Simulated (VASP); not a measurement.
# Zn3P (Pm-3m) in VASP: further runs

Runs on Zn3P. Level: PBEsol. Tasks: single point, relaxation of cell and atoms.

Everything below comes from runs of VASP 6.6.1. Logs are shortened: lines on timing, memory, paths and dates and some standing lists are left out, and cuts for length are marked.

### Step 1. The cell of the first run

The structure is cubic, space group Pm-3m (No. 221). The conventional cell has a = 3.888 Å, b = 3.888 Å, c = 3.888 Å, α = 90.00°, β = 90.00°, γ = 90.00°. Within 3.6 Å of Zn (site symmetry 4/mmm) lie 8 Zn at 2.75 Å and 4 P at 2.75 Å. P (site symmetry m-3m) has 12 Zn at 2.75 Å within 3.6 Å.

### Step 2. Single point, PBEsol

Contents of INCAR:

```
ALGO = Normal
EDIFF = 1E-7
ENCUT = 520
GGA = PS
ISIF = 2
ISMEAR = 0
LASPH = True
LCHARG = True
LELF = True
LREAL = False
LVHAR = True
LWAVE = False
NBANDS = 28
NELM = 100
PREC = Accurate
SIGMA = 0.15
```

Contents of KPOINTS:

```
k-points
0
Gamma
  12 12 12
```

Contents of POSCAR:

```
Zn3P
1.0
    3.8878919138      0.0000000000      0.0000000000
    0.0000000000      3.8878919138      0.0000000000
    0.0000000000      0.0000000000      3.8878919138
Zn P
3 1
Direct
    0.0000000000      0.5000000000      0.5000000000
    0.5000000000      0.0000000000      0.5000000000
    0.5000000000      0.5000000000      0.0000000000
    0.0000000000      0.0000000000      0.0000000000
```

Potentials or basis: VASP PAW PBE potentials, release 64 (Zn, P).

Run with:

```console
> cat potpaw_PBE.64/Zn/POTCAR potpaw_PBE.64/P/POTCAR > POTCAR
> mpirun -np 1 vasp_std > vasp.out
```

OUTCAR:

```text
EDIFF = 1E-7
   ENCUT = 520
   GGA = PS
   ISIF = 2
   ISMEAR = 0
   LASPH = True
   LREAL = False
   NELM = 100
   PREC = Accurate

 ion  position               nearest neighbor table
   1  0.000  0.500  0.500-   2 2.75   3 2.75   4 2.75   3 2.75   4 2.75   2 2.75   4 2.75   4 2.75
                             2 2.75   3 2.75   3 2.75   2 2.75
   2  0.500  0.000  0.500-   1 2.75   3 2.75   4 2.75   3 2.75   4 2.75   1 2.75   3 2.75   3 2.75
                             1 2.75   4 2.75   4 2.75   1 2.75
   3  0.500  0.500  0.000-   1 2.75   2 2.75   4 2.75   1 2.75   2 2.75   2 2.75   4 2.75   2 2.75
                             1 2.75   4 2.75   1 2.75   4 2.75
   4  0.000  0.000  0.000-   1 2.75   2 2.75   3 2.75   1 2.75   2 2.75   1 2.75   3 2.75   1 2.75
                             2 2.75   3 2.75   2 2.75   3 2.75

  LATTYP: Found a simple cubic cell.
 ALAT       =     3.8878919138

  Lattice vectors:

 A1 = (   3.8878919138,   0.0000000000,   0.0000000000)
 A2 = (   0.0000000000,   3.8878919138,   0.0000000000)
 A3 = (   0.0000000000,   0.0000000000,   3.8878919138)

Analysis of symmetry for initial positions (statically):
=====================================================================
 Subroutine PRICEL returns:
 Original cell was already a primitive cell.

 Routine SETGRP: Setting up the symmetry group for a
 simple cubic supercell.

 Subroutine GETGRP returns: Found 48 space group operations
 (whereof 48 operations were pure point group operations)
 out of a pool of 48 trial point group operations.

The static configuration has the point symmetry O_h .

Analysis of symmetry for dynamics (positions and initial velocities):
=====================================================================
 Subroutine PRICEL returns:
 Original cell was already a primitive cell.

 Routine SETGRP: Setting up the symmetry group for a
 simple cubic supercell.

 Subroutine GETGRP returns: Found 48 space group operations
 (whereof 48 operations were pure point group operations)
 out of a pool of 48 trial point group operations.

The dynamic configuration has the point symmetry O_h .

 Subroutine INISYM returns: Found 48 space group operations
 (whereof 48 operations are pure point group operations),
 and found     1 'primitive' translations

----------------------------------------------------------------------------------------
[... 96 lines left out ...]
   NELM   =    100;   NELMIN=  2; NELMDL= -5     # of ELM steps
   EDIFF  = 0.1E-06   stopping-criterion for ELM
   LREAL  =      F    real-space projection
   EDIFFG = 0.1E-05   stopping-criterion for IOM
   NSW    =      0    number of steps for IOM
   IBRION =     -1    ionic relax: 0-MD 1-quasi-New 2-CG
   NFREE  =      0    steps in history (QN), initial steepest desc. (CG)
   ISIF   =      2    stress and relaxation
   ISYM   =      2    0-nonsym 1-usesym 2-fastsym
   POTIM  = 0.5000    time-step for ionic-motion
   TEBEG  =    0.0;   TEEND  =   0.0 temperature during run
   PSTRESS=    0.0 pullay stress
   NELECT =      41.0000    total number of electrons
   NUPDOWN=      -1.0000    fix difference up-down
   EMIN   =  10.00;   EMAX   =-10.00  energy-range for DOS
   EFERMI =   0.00;   METHOD = LEGACY
   ISMEAR =     0;   SIGMA  =   0.15  broadening in eV -4-tet -1-fermi 0-gaus
   EFERMI_NEDOS =   21; number of points for ismear=-14 and -15
   IALGO  =     38    algorithm
   IMIX   =      4    mixing-type and parameters
     AMIX     =   0.40;   BMIX     =  1.00
     AMIX_MAG =   1.60;   BMIX_MAG =  1.00
  volume/ion in A,a.u.               =      14.69        99.15
  Fermi-wavevector in a.u.,A,eV,Ry     =   1.451962  2.743810 28.683718  2.108194
  Thomas-Fermi vector in A             =   2.569399
   LORBIT       =      0    0 simple, 1 ext, 2 COOP (PROOUT), +10 PAW based schemes
   GGA     = PS    functional components
   LHFCALC =     F    Hartree Fock is set to
   AEXX    =    0.0000 exact exchange contribution
   IVDW    =     0    specifies the selected vdW correction
   LEPSILON=     F    determine dielectric tensor
   LRPA    =     F    only Hartree local field effects (RPA)
 non-spin polarized calculation
 Gauss-broadening in eV      SIGMA  =   0.15
  energy-cutoff  :      520.00
  volume of cell :       58.77
 maximum number of plane-waves:      1622
 NGX is ok and might be reduce to    30
   NGX = 15   NGY = 15   NGZ = 15

 number of electron      40.9999894 magnetization

 Free energy of the ion-electron system (eV)
  ---------------------------------------------------
  ext. energy  EPLUGINS =         0.00000000
  ---------------------------------------------------
  free energy    TOTEN  =        -9.87610964 eV

  energy without entropy =       -9.86538833  energy(sigma->0) =       -9.87074899

 E-fermi :   4.9915     XC(G=0): -11.7818

 val. band max:        4.9439730854   @ k =   0.3333   0.3333   0.2500
 cond. band min:       5.0249036952   @ k =   0.4167   0.3333   0.1667
 fundamental gap:      0.0809306098
 Fermi energy:         4.9915444939

 k-point     1 :       0.0000    0.0000    0.0000
  band No.  band energies     occupation
      1      -8.2569      2.00000
      2      -3.7729      2.00000
      3      -3.2970      2.00000
      4      -3.2970      2.00000
      5      -3.2970      2.00000
      6      -3.2071      2.00000
[... 733 lines left out ...]
     27      11.6725      0.00000
     28      12.3960      0.00000

 [... further k-points ...]

------------------------ aborting loop because EDIFF is reached ----------------------------------------

  FORCE on cell =-STRESS in cart. coord.  units (eV):
  Direction    XX          YY          ZZ          XY          YZ          ZX
  --------------------------------------------------------------------------------------
  -------------------------------------------------------------------------------------
  Total        0.1040256      0.1040256      0.1040256     -0.0000000     -0.0000000     -0.0000000
  in kB        2.8360134      2.8360134      2.8360134     -0.0000000     -0.0000000     -0.0000000
  external PRESSURE =       2.8360134 kB  Pullay stress =       0.0000000 kB

 VOLUME and BASIS-vectors are now :
 -----------------------------------------------------------------------------
  energy-cutoff  :      520.00
  volume of cell :       58.77
      direct lattice vectors                 reciprocal lattice vectors
     3.887891914  0.000000000  0.000000000     0.257208796  0.000000000  0.000000000
     0.000000000  3.887891914  0.000000000     0.000000000  0.257208796  0.000000000
     0.000000000  0.000000000  3.887891914     0.000000000  0.000000000  0.257208796

 POSITION                                       TOTAL-FORCE (eV/Angst)
 -----------------------------------------------------------------------------------
      0.00000      1.94395      1.94395         0.000000      0.000000      0.000000
      1.94395      0.00000      1.94395         0.000000      0.000000      0.000000
      1.94395      1.94395      0.00000         0.000000      0.000000      0.000000
      0.00000      0.00000      0.00000         0.000000      0.000000      0.000000
 -----------------------------------------------------------------------------------
    total drift:                                0.000000      0.000000     -0.000000

  FREE ENERGIE OF THE ION-ELECTRON SYSTEM (eV)
  ---------------------------------------------------
  free  energy   TOTEN  =        -9.8761096426 eV

  energy  without entropy=       -9.8653883281  energy(sigma->0) =       -9.87074899
```

Run time: 55 s. Hardware: 1 thread of Intel Xeon 6975P-C (Granite Rapids), shared host; peak memory 0.24 GiB.

What came out:

```yaml
Free_energy: -9.8761 eV
Pressure: 0.3 GPa
Band_gap_on_the_k_mesh: zero (an odd number of electrons rules out a gap without spin polarisation)
```

Caveat: the PAW data sets were made with another functional, which shifts forces and pressure a little.

### Step 3. Single point, PBEsol

Contents of INCAR:

```
PREC = Accurate ; ENCUT = 520
EDIFF = 1E-6 ; ISMEAR = 0
SIGMA = 0.15 ; LREAL = F
LASPH = T ; NELM = 100
ALGO = Normal ; ISIF = 2
LWAVE = F ; LCHARG = T
GGA = PS ; LELF = T
LVHAR = T ; NBANDS = 28
```

Contents of KPOINTS:

```
regular mesh
0
Gamma
  14 14 14
```

POSCAR is that of step 2.

Potentials or basis: VASP PAW PBE potentials, release 64 (Zn, P).

Run with:

```console
> cat potpaw_PBE.64/Zn/POTCAR potpaw_PBE.64/P/POTCAR > POTCAR
> mpirun -np 1 vasp_std > vasp.out
```

OUTCAR:

```text
PREC = Accurate
   ENCUT = 520
   EDIFF = 1E-6
   ISMEAR = 0
   LREAL = F
   LASPH = T
   NELM = 100
   ISIF = 2
   GGA = PS

 ion  position               nearest neighbor table
   1  0.000  0.500  0.500-   2 2.75   3 2.75   4 2.75   3 2.75   4 2.75   2 2.75   4 2.75   4 2.75
                             2 2.75   3 2.75   3 2.75   2 2.75
   2  0.500  0.000  0.500-   1 2.75   3 2.75   4 2.75   3 2.75   4 2.75   1 2.75   3 2.75   3 2.75
                             1 2.75   4 2.75   4 2.75   1 2.75
   3  0.500  0.500  0.000-   1 2.75   2 2.75   4 2.75   1 2.75   2 2.75   2 2.75   4 2.75   2 2.75
[... 949 lines left out ...]
  --------------------------------------------------------------------------------------
  -------------------------------------------------------------------------------------
  Total        0.1025292      0.1025292      0.1025292     -0.0000000     -0.0000000      0.0000000
  in kB        2.7952170      2.7952170      2.7952170     -0.0000000     -0.0000000      0.0000000
  external PRESSURE =       2.7952170 kB  Pullay stress =       0.0000000 kB

 VOLUME and BASIS-vectors are now :
 -----------------------------------------------------------------------------
  energy-cutoff  :      520.00
  volume of cell :       58.77
      direct lattice vectors                 reciprocal lattice vectors
     3.887891914  0.000000000  0.000000000     0.257208796  0.000000000  0.000000000
     0.000000000  3.887891914  0.000000000     0.000000000  0.257208796  0.000000000
     0.000000000  0.000000000  3.887891914     0.000000000  0.000000000  0.257208796

 POSITION                                       TOTAL-FORCE (eV/Angst)
 -----------------------------------------------------------------------------------
      0.00000      1.94395      1.94395         0.000000      0.000000      0.000000
      1.94395      0.00000      1.94395         0.000000      0.000000      0.000000
      1.94395      1.94395      0.00000         0.000000      0.000000      0.000000
      0.00000      0.00000      0.00000         0.000000      0.000000      0.000000
 -----------------------------------------------------------------------------------
    total drift:                                0.000000      0.000000     -0.000000

  FREE ENERGIE OF THE ION-ELECTRON SYSTEM (eV)
  ---------------------------------------------------
  free  energy   TOTEN  =        -9.8728666903 eV

  energy  without entropy=       -9.8598866372  energy(sigma->0) =       -9.86637666
```

It took 84 s on 1 thread of Intel Xeon 6975P-C (Granite Rapids), shared host; peak memory 0.28 GiB.

Results:

| Quantity | Value |
| --- | --- |
| Free energy | -9.8729 eV |
| Pressure | 0.3 GPa |
| Band gap on the k mesh | zero (an odd number of electrons rules out a gap without spin polarisation) |

Levels at points of the mesh, in eV from the Fermi level:
```csv
k point,band 17,band 18,band 19,band 20,band 21,band 22,band 23,band 24
"(0.00, 0.00, 0.00)",-3.65,-3.61,-3.61,-3.61,0.60,0.60,4.47,4.47
"(0.50, 0.00, 0.00)",-7.03,-1.77,-1.70,-1.70,1.14,1.14,1.15,2.18
"(0.50, 0.50, 0.00)",-5.81,-5.81,-5.73,-0.58,1.33,3.19,3.19,3.42
"(0.50, 0.50, 0.50)",-5.45,-5.45,-5.45,-3.33,-2.27,-2.27,-2.27,8.37
```

Caveat: the PAW data sets were made with another functional, which shifts forces and pressure a little.

### Step 4. Single point, PBEsol

Contents of INCAR:

```
SYSTEM = Zn3P
ALGO = Normal ; EDIFF = 1E-7
ENCUT = 520 ; GGA = PS
ISIF = 2 ; ISMEAR = 0
LASPH = .TRUE. ; LCHARG = .FALSE.
LREAL = .FALSE. ; LWAVE = .FALSE.
NBANDS = 28 ; NELM = 100
PREC = Accurate ; SIGMA = 0.1
```

Contents of KPOINTS:

```
k-points
0
G
  10 10 10
  0 0 0
```

POSCAR is that of step 3.

Potentials or basis: VASP PAW PBE potentials, release 64 (Zn, P).

Run with:

```console
> cat potpaw_PBE.64/Zn/POTCAR potpaw_PBE.64/P/POTCAR > POTCAR
> mpirun -np 1 vasp_std > vasp.out
```

OUTCAR:

```text
SYSTEM = Zn3P
   EDIFF = 1E-7
   ENCUT = 520
   GGA = PS
   ISIF = 2
   ISMEAR = 0
   LASPH = .TRUE.
   LREAL = .FALSE.
   NELM = 100
   PREC = Accurate

 ion  position               nearest neighbor table
   1  0.000  0.500  0.500-   2 2.75   3 2.75   4 2.75   3 2.75   4 2.75   2 2.75   4 2.75   4 2.75
                             2 2.75   3 2.75   3 2.75   2 2.75
   2  0.500  0.000  0.500-   1 2.75   3 2.75   4 2.75   3 2.75   4 2.75   1 2.75   3 2.75   3 2.75
                             1 2.75   4 2.75   4 2.75   1 2.75
[... 951 lines left out ...]
  -------------------------------------------------------------------------------------
  Total        0.1147444      0.1147444      0.1147444     -0.0000000      0.0000000     -0.0000000
  in kB        3.1282366      3.1282366      3.1282366     -0.0000000      0.0000000     -0.0000000
  external PRESSURE =       3.1282366 kB  Pullay stress =       0.0000000 kB

 VOLUME and BASIS-vectors are now :
 -----------------------------------------------------------------------------
  energy-cutoff  :      520.00
  volume of cell :       58.77
      direct lattice vectors                 reciprocal lattice vectors
     3.887891914  0.000000000  0.000000000     0.257208796  0.000000000  0.000000000
     0.000000000  3.887891914  0.000000000     0.000000000  0.257208796  0.000000000
     0.000000000  0.000000000  3.887891914     0.000000000  0.000000000  0.257208796

 POSITION                                       TOTAL-FORCE (eV/Angst)
 -----------------------------------------------------------------------------------
      0.00000      1.94395      1.94395         0.000000      0.000000      0.000000
      1.94395      0.00000      1.94395         0.000000      0.000000      0.000000
      1.94395      1.94395      0.00000         0.000000      0.000000      0.000000
      0.00000      0.00000      0.00000         0.000000      0.000000      0.000000
 -----------------------------------------------------------------------------------
    total drift:                                0.000000      0.000000     -0.000000

  FREE ENERGIE OF THE ION-ELECTRON SYSTEM (eV)
  ---------------------------------------------------
  free  energy   TOTEN  =        -9.8689361503 eV

  energy  without entropy=       -9.8615820772  energy(sigma->0) =       -9.86525911
```

stdout:

```text
POSCAR found type information on POSCAR ZnP
 POSCAR found :  2 types and       4 ions
 scaLAPACK will be used
 -----------------------------------------------------------------------------
|                                                                             |
|                                                                             |
|     You enforced a specific xc type in the INCAR file but a different       |
|     I HOPE YOU KNOW WHAT YOU ARE DOING!                                     |
|                                                                             |
 -----------------------------------------------------------------------------

 LDA part: xc-table for (Slater+PW92), standard interpolation
 POSCAR, INCAR and KPOINTS ok, starting setup
 FFT: planning ... GRIDC
 FFT: planning ... GRID_SOFT
 FFT: planning ... GRID
 WAVECAR not read
 entering main loop
```

Run time: 35 s. Hardware: 1 thread of Intel Xeon 6975P-C (Granite Rapids), shared host; peak memory 0.21 GiB.

What came out:

* Free energy: -9.8689 eV
* Pressure: 0.3 GPa
* Band gap on the k mesh: zero (an odd number of electrons rules out a gap without spin polarisation)

Caveat: the PAW data sets were made with another functional, which shifts forces and pressure a little.

[end of part 1 of 2]
